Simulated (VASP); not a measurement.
# ScIn3 (Pm-3m) in VASP: a series of runs

The runs below take ScIn3 through single point, with PBEsol.

Everything below comes from runs of VASP 6.6.1. Logs are shortened: lines on timing, memory, paths and dates and some standing lists are left out, and cuts for length are marked.

**1. The cell of the first run**

Symmetry: Pm-3m, No. 221, cubic system. The conventional cell has a = 4.519 Å, b = 4.519 Å, c = 4.519 Å, α = 90.00°, β = 90.00°, γ = 90.00°. Within 4.2 Å of Sc (site symmetry m-3m) lie 12 In at 3.20 Å. Within 4.2 Å of In (site symmetry 4/mmm) lie 4 Sc at 3.20 Å and 8 In at 3.20 Å.

**2. Single point, PBEsol**

INCAR reads:

```
PREC     = Accurate       # precision mode
ENCUT    = 520            # plane-wave cutoff, eV
EDIFF    = 1E-6           # SCF threshold, eV
ISMEAR   = -1             # smearing method
SIGMA    = 0.1            # smearing width, eV
LREAL    = F              # projectors in reciprocal space
LASPH    = T              # aspherical terms in the spheres
NELM     = 100            # most SCF steps
ALGO     = Normal         # electronic algorithm
ISIF     = 2              # what is computed and relaxed
LWAVE    = F              # write WAVECAR
LCHARG   = T              # write CHGCAR
GGA      = PS             # functional
LELF     = T              # ELF
LVHAR    = T            
NBANDS   = 33             # bands
```

KPOINTS reads:

```
regular mesh
0
Gamma
  5 5 5
```

POSCAR reads:

```
ScIn3
1.0
    4.5186909410      0.0000000000      0.0000000000
    0.0000000000      4.5186909410      0.0000000000
    0.0000000000      0.0000000000      4.5186909410
Sc In
1 3
Direct
    0.0000000000      0.0000000000      0.0000000000
    0.0000000000      0.5000000000      0.5000000000
    0.5000000000      0.0000000000      0.5000000000
    0.5000000000      0.5000000000      0.0000000000
```

Potentials or basis: VASP PAW PBE potentials, release 64 (Sc_sv, In_d).

On the command line:

```console
$ cat potpaw_PBE.64/Sc_sv/POTCAR potpaw_PBE.64/In_d/POTCAR > POTCAR
$ mpirun -np 1 vasp_std > vasp.out
```

OUTCAR:

```text
PREC = Accurate
   ENCUT = 520
   EDIFF = 1E-6
   ISMEAR = -1
   LREAL = F
   LASPH = T
   NELM = 100
   ISIF = 2
   GGA = PS

 ion  position               nearest neighbor table
   1  0.000  0.000  0.000-   2 3.20   3 3.20   4 3.20   2 3.20   3 3.20   2 3.20   4 3.20   2 3.20
                             3 3.20   4 3.20   3 3.20   4 3.20
   2  0.000  0.500  0.500-   1 3.20   3 3.20   4 3.20   1 3.20   4 3.20   1 3.20   3 3.20   1 3.20
                             3 3.20   4 3.20   4 3.20   3 3.20
   3  0.500  0.000  0.500-   1 3.20   2 3.20   4 3.20   1 3.20   4 3.20   2 3.20   4 3.20   4 3.20
                             1 3.20   2 3.20   1 3.20   2 3.20
   4  0.500  0.500  0.000-   1 3.20   2 3.20   3 3.20   2 3.20   3 3.20   1 3.20   3 3.20   3 3.20
                             1 3.20   2 3.20   2 3.20   1 3.20

  LATTYP: Found a simple cubic cell.
 ALAT       =     4.5186909410

  Lattice vectors:

 A1 = (   4.5186909410,   0.0000000000,   0.0000000000)
 A2 = (   0.0000000000,   4.5186909410,   0.0000000000)
 A3 = (   0.0000000000,   0.0000000000,   4.5186909410)

Analysis of symmetry for initial positions (statically):
=====================================================================
 Subroutine PRICEL returns:
 Original cell was already a primitive cell.

 Routine SETGRP: Setting up the symmetry group for a
 simple cubic supercell.

 Subroutine GETGRP returns: Found 48 space group operations
 (whereof 48 operations were pure point group operations)
 out of a pool of 48 trial point group operations.

The static configuration has the point symmetry O_h .

Analysis of symmetry for dynamics (positions and initial velocities):
=====================================================================
 Subroutine PRICEL returns:
 Original cell was already a primitive cell.

 Routine SETGRP: Setting up the symmetry group for a
 simple cubic supercell.

 Subroutine GETGRP returns: Found 48 space group operations
 (whereof 48 operations were pure point group operations)
 out of a pool of 48 trial point group operations.

The dynamic configuration has the point symmetry O_h .

 Subroutine INISYM returns: Found 48 space group operations
 (whereof 48 operations are pure point group operations),
 and found     1 'primitive' translations

----------------------------------------------------------------------------------------

                                     Primitive cell

  volume of cell :      92.2652

  direct lattice vectors                    reciprocal lattice vectors
     4.518690941  0.000000000  0.000000000     0.221303031  0.000000000  0.000000000
     0.000000000  4.518690941  0.000000000     0.000000000  0.221303031  0.000000000
     0.000000000  0.000000000  4.518690941     0.000000000  0.000000000  0.221303031

  length of vectors
     4.518690941  4.518690941  4.518690941     0.221303031  0.221303031  0.221303031

  position of ions in fractional coordinates (direct lattice)
     0.000000000  0.000000000  0.000000000
     0.000000000  0.500000000  0.500000000
     0.500000000  0.000000000  0.500000000
     0.500000000  0.500000000  0.000000000

  ion indices of the primitive-cell ions
   primitive index   ion index
                 1           1
                 2           2
                 3           3
                 4           4

----------------------------------------------------------------------------------------

 KPOINTS: regular mesh

Automatic generation of k-mesh.
 Grid dimensions read from file:
 generate k-points for:    5    5    5

 Generating k-lattice:

  Cartesian coordinates                     Fractional coordinates (reciprocal lattice)
     0.044260606  0.000000000  0.000000000     0.200000000  0.000000000  0.000000000
     0.000000000  0.044260606  0.000000000     0.000000000  0.200000000  0.000000000
     0.000000000  0.000000000  0.044260606     0.000000000  0.000000000  0.200000000

  Length of vectors
     0.044260606  0.044260606  0.044260606

  Shift w.r.t. Gamma in fractional coordinates (k-lattice)
     0.000000000  0.000000000  0.000000000

 Subroutine IBZKPT returns following result:
 ===========================================

 Found     10 irreducible k-points:

 Following reciprocal coordinates:
            Coordinates               Weight
  0.000000  0.000000  0.000000      1.000000
  0.200000  0.000000  0.000000      6.000000
  0.400000  0.000000  0.000000      6.000000
  0.200000  0.200000  0.000000     12.000000
  0.400000  0.200000  0.000000     24.000000
  0.400000  0.400000  0.000000     12.000000
  0.200000  0.200000  0.200000      8.000000
  0.400000  0.200000  0.200000     24.000000
  0.400000  0.400000  0.200000     24.000000
  0.400000  0.400000  0.400000      8.000000
   k-points           NKPTS =     10   k-points in BZ     NKDIM =     10   number of bands    NBANDS=     33
   number of dos      NEDOS =    301   number of ions     NIONS =      4
   total plane-waves  NPLWV =  46656
   dimension x,y,z NGX =    36 NGY =   36 NGZ =   36
   dimension x,y,z NGXF=    72 NGYF=   72 NGZF=   72
   ions per type =               1   3
   NGX,Y,Z   is equivalent  to a cutoff of  13.24, 13.24, 13.24 a.u.
   NGXF,Y,Z  is equivalent  to a cutoff of  26.49, 26.49, 26.49 a.u.
 SYSTEM =  unknown system
   PREC   = accura    normal or accurate (medium, high low for compatibility)
   ISTART =      0    job   : 0-new  1-cont  2-samecut
   ICHARG =      2    charge: 1-file 2-atom 10-const
   ISPIN  =      1    spin polarized calculation?
   LNONCOLLINEAR =      F non collinear calculations
   LSORBIT =      F    spin-orbit coupling
   LASPH  =      T    aspherical Exc in radial PAW
   ENCUT  =  520.0 eV  38.22 Ry    6.18 a.u.   8.40  8.40  8.40*2*pi/ulx,y,z
   NELM   =    100;   NELMIN=  2; NELMDL= -5     # of ELM steps
   EDIFF  = 0.1E-05   stopping-criterion for ELM
   LREAL  =      F    real-space projection
   EDIFFG = 0.1E-04   stopping-criterion for IOM
   NSW    =      0    number of steps for IOM
   IBRION =     -1    ionic relax: 0-MD 1-quasi-New 2-CG
   NFREE  =      0    steps in history (QN), initial steepest desc. (CG)
   ISIF   =      2    stress and relaxation
   ISYM   =      2    0-nonsym 1-usesym 2-fastsym
   POTIM  = 0.5000    time-step for ionic-motion
   TEBEG  =    0.0;   TEEND  =   0.0 temperature during run
   PSTRESS=    0.0 pullay stress
   NELECT =      50.0000    total number of electrons
   NUPDOWN=      -1.0000    fix difference up-down
   EMIN   =  10.00;   EMAX   =-10.00  energy-range for DOS
   EFERMI =   0.00;   METHOD = LEGACY
   ISMEAR =    -1;   SIGMA  =   0.10  broadening in eV -4-tet -1-fermi 0-gaus
   EFERMI_NEDOS =   21; number of points for ismear=-14 and -15
   IALGO  =     38    algorithm
   IMIX   =      4    mixing-type and parameters
     AMIX     =   0.40;   BMIX     =  1.00
     AMIX_MAG =   1.60;   BMIX_MAG =  1.00
  volume/ion in A,a.u.               =      23.07       155.66
  Fermi-wavevector in a.u.,A,eV,Ry     =   1.334706  2.522228 24.237955  1.781439
  Thomas-Fermi vector in A             =   2.463466
   LORBIT       =      0    0 simple, 1 ext, 2 COOP (PROOUT), +10 PAW based schemes
   GGA     = PS    functional components
   LHFCALC =     F    Hartree Fock is set to
   AEXX    =    0.0000 exact exchange contribution
   IVDW    =     0    specifies the selected vdW correction
   LEPSILON=     F    determine dielectric tensor
   LRPA    =     F    only Hartree local field effects (RPA)
 non-spin polarized calculation
  energy-cutoff  :      520.00
  volume of cell :       92.27
 maximum number of plane-waves:      2517
 NGX is ok and might be reduce to    36
   NGX = 17   NGY = 17   NGZ = 17

 number of electron      50.0000046 magnetization

 Free energy of the ion-electron system (eV)
  ---------------------------------------------------
  ext. energy  EPLUGINS =         0.00000000
  ---------------------------------------------------
  free energy    TOTEN  =       -17.04347784 eV

  energy without entropy =      -16.96983490  energy(sigma->0) =      -17.00665637

 E-fermi :   7.6558     XC(G=0): -10.8286

 val. band max:        7.5136127259   @ k =   0.4000   0.4000   0.0000
 cond. band min:       7.7455385543   @ k =   0.4000   0.2000   0.0000
 fundamental gap:      0.2319258283
 Fermi energy:         7.6558209712

 k-point     1 :       0.0000    0.0000    0.0000
  band No.  band energies     occupation
      1     -42.0492      2.00000
      2     -20.7798      2.00000
      3     -20.7798      2.00000
      4     -20.7798      2.00000
      5      -7.1282      2.00000
      6      -7.1145      2.00000
[... 25 lines left out ...]
     32      12.1292      0.00000
     33      12.1292      0.00000

 k-point     2 :       0.2000    0.0000    0.0000
  band No.  band energies     occupation
      1     -42.0491      2.00000
      2     -20.7829      2.00000
      3     -20.7799      2.00000
      4     -20.7799      2.00000
      5      -7.1022      2.00000
      6      -7.0817      2.00000
[... 25 lines left out ...]
     32      12.0441      0.00000
     33      12.0441      0.00000

 k-point     3 :       0.4000    0.0000    0.0000
  band No.  band energies     occupation
      1     -42.0490      2.00000
      2     -20.7880      2.00000
      3     -20.7800      2.00000
      4     -20.7800      2.00000
      5      -7.0803      2.00000
      6      -6.9830      2.00000
[... 25 lines left out ...]
     32      10.9728      0.00000
     33      11.0242      0.00000

 k-point     4 :       0.2000    0.2000    0.0000
  band No.  band energies     occupation
      1     -42.0490      2.00000
      2     -20.7832      2.00000
      3     -20.7824      2.00000
      4     -20.7800      2.00000
      5      -7.0637      2.00000
      6      -7.0567      2.00000
[... 169 lines left out ...]
     32      11.8305      0.00000
     33      12.5551      0.00000

 k-point     9 :       0.4000    0.4000    0.2000
  band No.  band energies     occupation
      1     -42.0487      2.00000
      2     -20.7865      2.00000
      3     -20.7862      2.00000
      4     -20.7822      2.00000
      5      -6.9812      2.00000
      6      -6.9281      2.00000
[... 25 lines left out ...]
     32      11.6890      0.00000
     33      12.8007      0.00000

 k-point    10 :       0.4000    0.4000    0.4000
  band No.  band energies     occupation
      1     -42.0486      2.00000
      2     -20.7859      2.00000
      3     -20.7854      2.00000
      4     -20.7854      2.00000
      5      -6.9938      2.00000
      6      -6.9509      2.00000
[... 25 lines left out ...]
     32      10.6672      0.00000
     33      15.6275      0.00000

------------------------ aborting loop because EDIFF is reached ----------------------------------------

  FORCE on cell =-STRESS in cart. coord.  units (eV):
  Direction    XX          YY          ZZ          XY          YZ          ZX
  --------------------------------------------------------------------------------------
  -------------------------------------------------------------------------------------
  Total       -1.5300034     -1.5300034     -1.5300034     -0.0000000     -0.0000000     -0.0000000
  in kB      -26.5683796    -26.5683796    -26.5683796     -0.0000000     -0.0000000     -0.0000000
  external PRESSURE =     -26.5683796 kB  Pullay stress =       0.0000000 kB

 VOLUME and BASIS-vectors are now :
 -----------------------------------------------------------------------------
  energy-cutoff  :      520.00
  volume of cell :       92.27
      direct lattice vectors                 reciprocal lattice vectors
     4.518690941  0.000000000  0.000000000     0.221303031  0.000000000  0.000000000
     0.000000000  4.518690941  0.000000000     0.000000000  0.221303031  0.000000000
     0.000000000  0.000000000  4.518690941     0.000000000  0.000000000  0.221303031

 POSITION                                       TOTAL-FORCE (eV/Angst)
 -----------------------------------------------------------------------------------
      0.00000      0.00000      0.00000         0.000000      0.000000      0.000000
      0.00000      2.25935      2.25935         0.000000      0.000000      0.000000
      2.25935      0.00000      2.25935         0.000000      0.000000      0.000000
      2.25935      2.25935      0.00000         0.000000      0.000000      0.000000
 -----------------------------------------------------------------------------------
    total drift:                                0.000000      0.000000      0.000000

  FREE ENERGIE OF THE ION-ELECTRON SYSTEM (eV)
  ---------------------------------------------------
  free  energy   TOTEN  =       -17.0434778436 eV

  energy  without entropy=      -16.9698349020  energy(sigma->0) =      -17.00665637
```

It took 31 s on 1 thread of Intel Xeon Platinum 8259CL at 2.50GHz (Skylake/Cascade Lake), shared host; peak memory 0.21 GiB.

What came out:

* Free energy: -17.0435 eV
* Pressure: -2.7 GPa
* Band gap on the k mesh: zero (bands 25 and 26 overlap by 2.05 eV)

Levels at points of the mesh, in eV from the Fermi level:
| k point | band 21 | band 22 | band 23 | band 24 | band 25 | band 26 | band 27 | band 28 | band 29 | band 30 |
| --- | --- | --- | --- | --- | --- | --- | --- | --- | --- | --- |
| (0.00, 0.00, 0.00) | -2.50 | -2.50 | -1.78 | -1.78 | -1.78 | 1.38 | 1.38 | 1.38 | 2.45 | 2.73 |

Caveat: the PAW data sets were made with another functional, which shifts forces and pressure a little; spin-orbit coupling is left out, which moves the levels of the heavy elements.

**3. Single point, PBEsol**

This run uses another cell than the first one, of 23.51 Å³/atom.

INCAR reads:

```
  PREC = Accurate
  ENCUT = 520
  EDIFF = 1E-6
  ISMEAR = -1
  SIGMA = 0.1
  LREAL = False
  LASPH = True
  NELM = 80
  ALGO = Normal
  ISIF = 2
  LWAVE = False
  LCHARG = False
  GGA = PS
  NBANDS = 33
```

KPOINTS reads:

```
Automatic mesh
0
Gamma
  5 5 5
```

POSCAR reads:

```
ScIn3
1.0
    4.5474731880      0.0000000000      0.0000000000
    0.0000000000      4.5474731880      0.0000000000
    0.0000000000      0.0000000000      4.5474731880
Sc In
1 3
Direct
    0.0000000000      0.0000000000      0.0000000000
    0.0000000000      0.5000000000      0.5000000000
    0.5000000000      0.0000000000      0.5000000000
    0.5000000000      0.5000000000      0.0000000000
```

Potentials or basis: VASP PAW PBE potentials, release 64 (Sc_sv, In_d).

On the command line:

```console
$ cat potpaw_PBE.64/Sc_sv/POTCAR potpaw_PBE.64/In_d/POTCAR > POTCAR
$ mpirun -np 1 vasp_std > vasp.out
```

OUTCAR:

```text
PREC = Accurate
   ENCUT = 520
   EDIFF = 1E-6
   ISMEAR = -1
   LREAL = False
   LASPH = True
   NELM = 80
   ISIF = 2
   GGA = PS

 ion  position               nearest neighbor table
   1  0.000  0.000  0.000-   2 3.22   3 3.22   4 3.22   2 3.22   3 3.22   2 3.22   4 3.22   2 3.22
                             3 3.22   4 3.22   3 3.22   4 3.22
   2  0.000  0.500  0.500-   1 3.22   3 3.22   4 3.22   1 3.22   4 3.22   1 3.22   3 3.22   1 3.22
                             3 3.22   4 3.22   4 3.22   3 3.22
   3  0.500  0.000  0.500-   1 3.22   2 3.22   4 3.22   1 3.22   4 3.22   2 3.22   4 3.22   4 3.22
[... 547 lines left out ...]
  --------------------------------------------------------------------------------------
  -------------------------------------------------------------------------------------
  Total       -2.1162664     -2.1162664     -2.1162664      0.0000000     -0.0000000     -0.0000000
  in kB      -36.0554141    -36.0554141    -36.0554141      0.0000000     -0.0000000     -0.0000000
  external PRESSURE =     -36.0554141 kB  Pullay stress =       0.0000000 kB

 VOLUME and BASIS-vectors are now :
 -----------------------------------------------------------------------------
  energy-cutoff  :      520.00
  volume of cell :       94.04
      direct lattice vectors                 reciprocal lattice vectors
     4.547473188  0.000000000  0.000000000     0.219902341  0.000000000  0.000000000
     0.000000000  4.547473188  0.000000000     0.000000000  0.219902341  0.000000000
     0.000000000  0.000000000  4.547473188     0.000000000  0.000000000  0.219902341

 POSITION                                       TOTAL-FORCE (eV/Angst)
 -----------------------------------------------------------------------------------
      0.00000      0.00000      0.00000         0.000000      0.000000      0.000000
      0.00000      2.27374      2.27374         0.000000      0.000000      0.000000
      2.27374      0.00000      2.27374         0.000000      0.000000      0.000000
      2.27374      2.27374      0.00000         0.000000      0.000000      0.000000
 -----------------------------------------------------------------------------------
    total drift:                                0.000000      0.000000      0.000000

  FREE ENERGIE OF THE ION-ELECTRON SYSTEM (eV)
  ---------------------------------------------------
  free  energy   TOTEN  =       -17.0098295455 eV

  energy  without entropy=      -16.9312877987  energy(sigma->0) =      -16.97055867
```

OSZICAR:

```text
N       E                     dE             d eps       ncg     rms          rms(c)
DAV:   1     0.519175374873E+03    0.51918E+03   -0.23348E+04   660   0.206E+03
DAV:   2     0.343369659959E+02   -0.48484E+03   -0.47700E+03   660   0.531E+02
DAV:   3    -0.163747257947E+02   -0.50712E+02   -0.49945E+02   787   0.201E+02
DAV:   4    -0.183984883143E+02   -0.20238E+01   -0.20106E+01   888   0.445E+01
DAV:   5    -0.185064582765E+02   -0.10797E+00   -0.10795E+00  1055   0.102E+01    0.843E+00
DAV:   6    -0.171139695864E+02    0.13925E+01   -0.47412E+00   877   0.161E+01    0.300E+00
DAV:   7    -0.170427112461E+02    0.71258E-01   -0.45033E-01   895   0.608E+00    0.180E+00
DAV:   8    -0.170134209632E+02    0.29290E-01   -0.12385E-01   883   0.316E+00    0.584E-01
DAV:   9    -0.170116727049E+02    0.17483E-02   -0.41570E-02   862   0.202E+00    0.287E-01
DAV:  10    -0.170104414951E+02    0.12312E-02   -0.17255E-02   949   0.101E+00    0.177E-01
DAV:  11    -0.170098616427E+02    0.57985E-03   -0.37793E-03   939   0.442E-01    0.465E-02
DAV:  12    -0.170098300434E+02    0.31599E-04   -0.19942E-04   958   0.103E-01    0.152E-02
DAV:  13    -0.170098291633E+02    0.88016E-06   -0.34808E-05   932   0.397E-02    0.638E-03
DAV:  14    -0.170098295455E+02   -0.38227E-06   -0.90471E-06   812   0.196E-02
   1 F= -.17009830E+02 E0= -.16970559E+02  d E =-.785417E-01
```

stdout:

```text
POSCAR found type information on POSCAR ScIn
 POSCAR found :  2 types and       4 ions
 scaLAPACK will be used
 -----------------------------------------------------------------------------
|                                                                             |
|                                                                             |
|     You enforced a specific xc type in the INCAR file but a different       |
|     I HOPE YOU KNOW WHAT YOU ARE DOING!                                     |
|                                                                             |
 -----------------------------------------------------------------------------

 LDA part: xc-table for (Slater+PW92), standard interpolation
 POSCAR, INCAR and KPOINTS ok, starting setup
 FFT: planning ... GRIDC
 FFT: planning ... GRID_SOFT
 FFT: planning ... GRID
 WAVECAR not read
 entering main loop
```

Run time: 28 s. Hardware: 1 thread of Intel Xeon Platinum 8259CL at 2.50GHz (Skylake/Cascade Lake), shared host; peak memory 0.21 GiB.

Results:

| Quantity | Value |
| --- | --- |
| Free energy | -17.0098 eV |
| Pressure | -3.6 GPa |
| Band gap on the k mesh | zero (bands 25 and 26 overlap by 2.00 eV) |

Levels at points of the mesh, in eV from the Fermi level:
| k point | band 22 | band 23 | band 24 | band 25 | band 26 | band 27 | band 28 | band 29 |
| --- | --- | --- | --- | --- | --- | --- | --- | --- |
| (0.00, 0.00, 0.00) | -2.50 | -1.73 | -1.73 | -1.73 | 1.36 | 1.36 | 1.36 | 2.41 |

Caveat: the cell stands under tension; the PAW data sets were made with another functional, which shifts forces and pressure a little; spin-orbit coupling is left out, which moves the levels of the heavy elements.
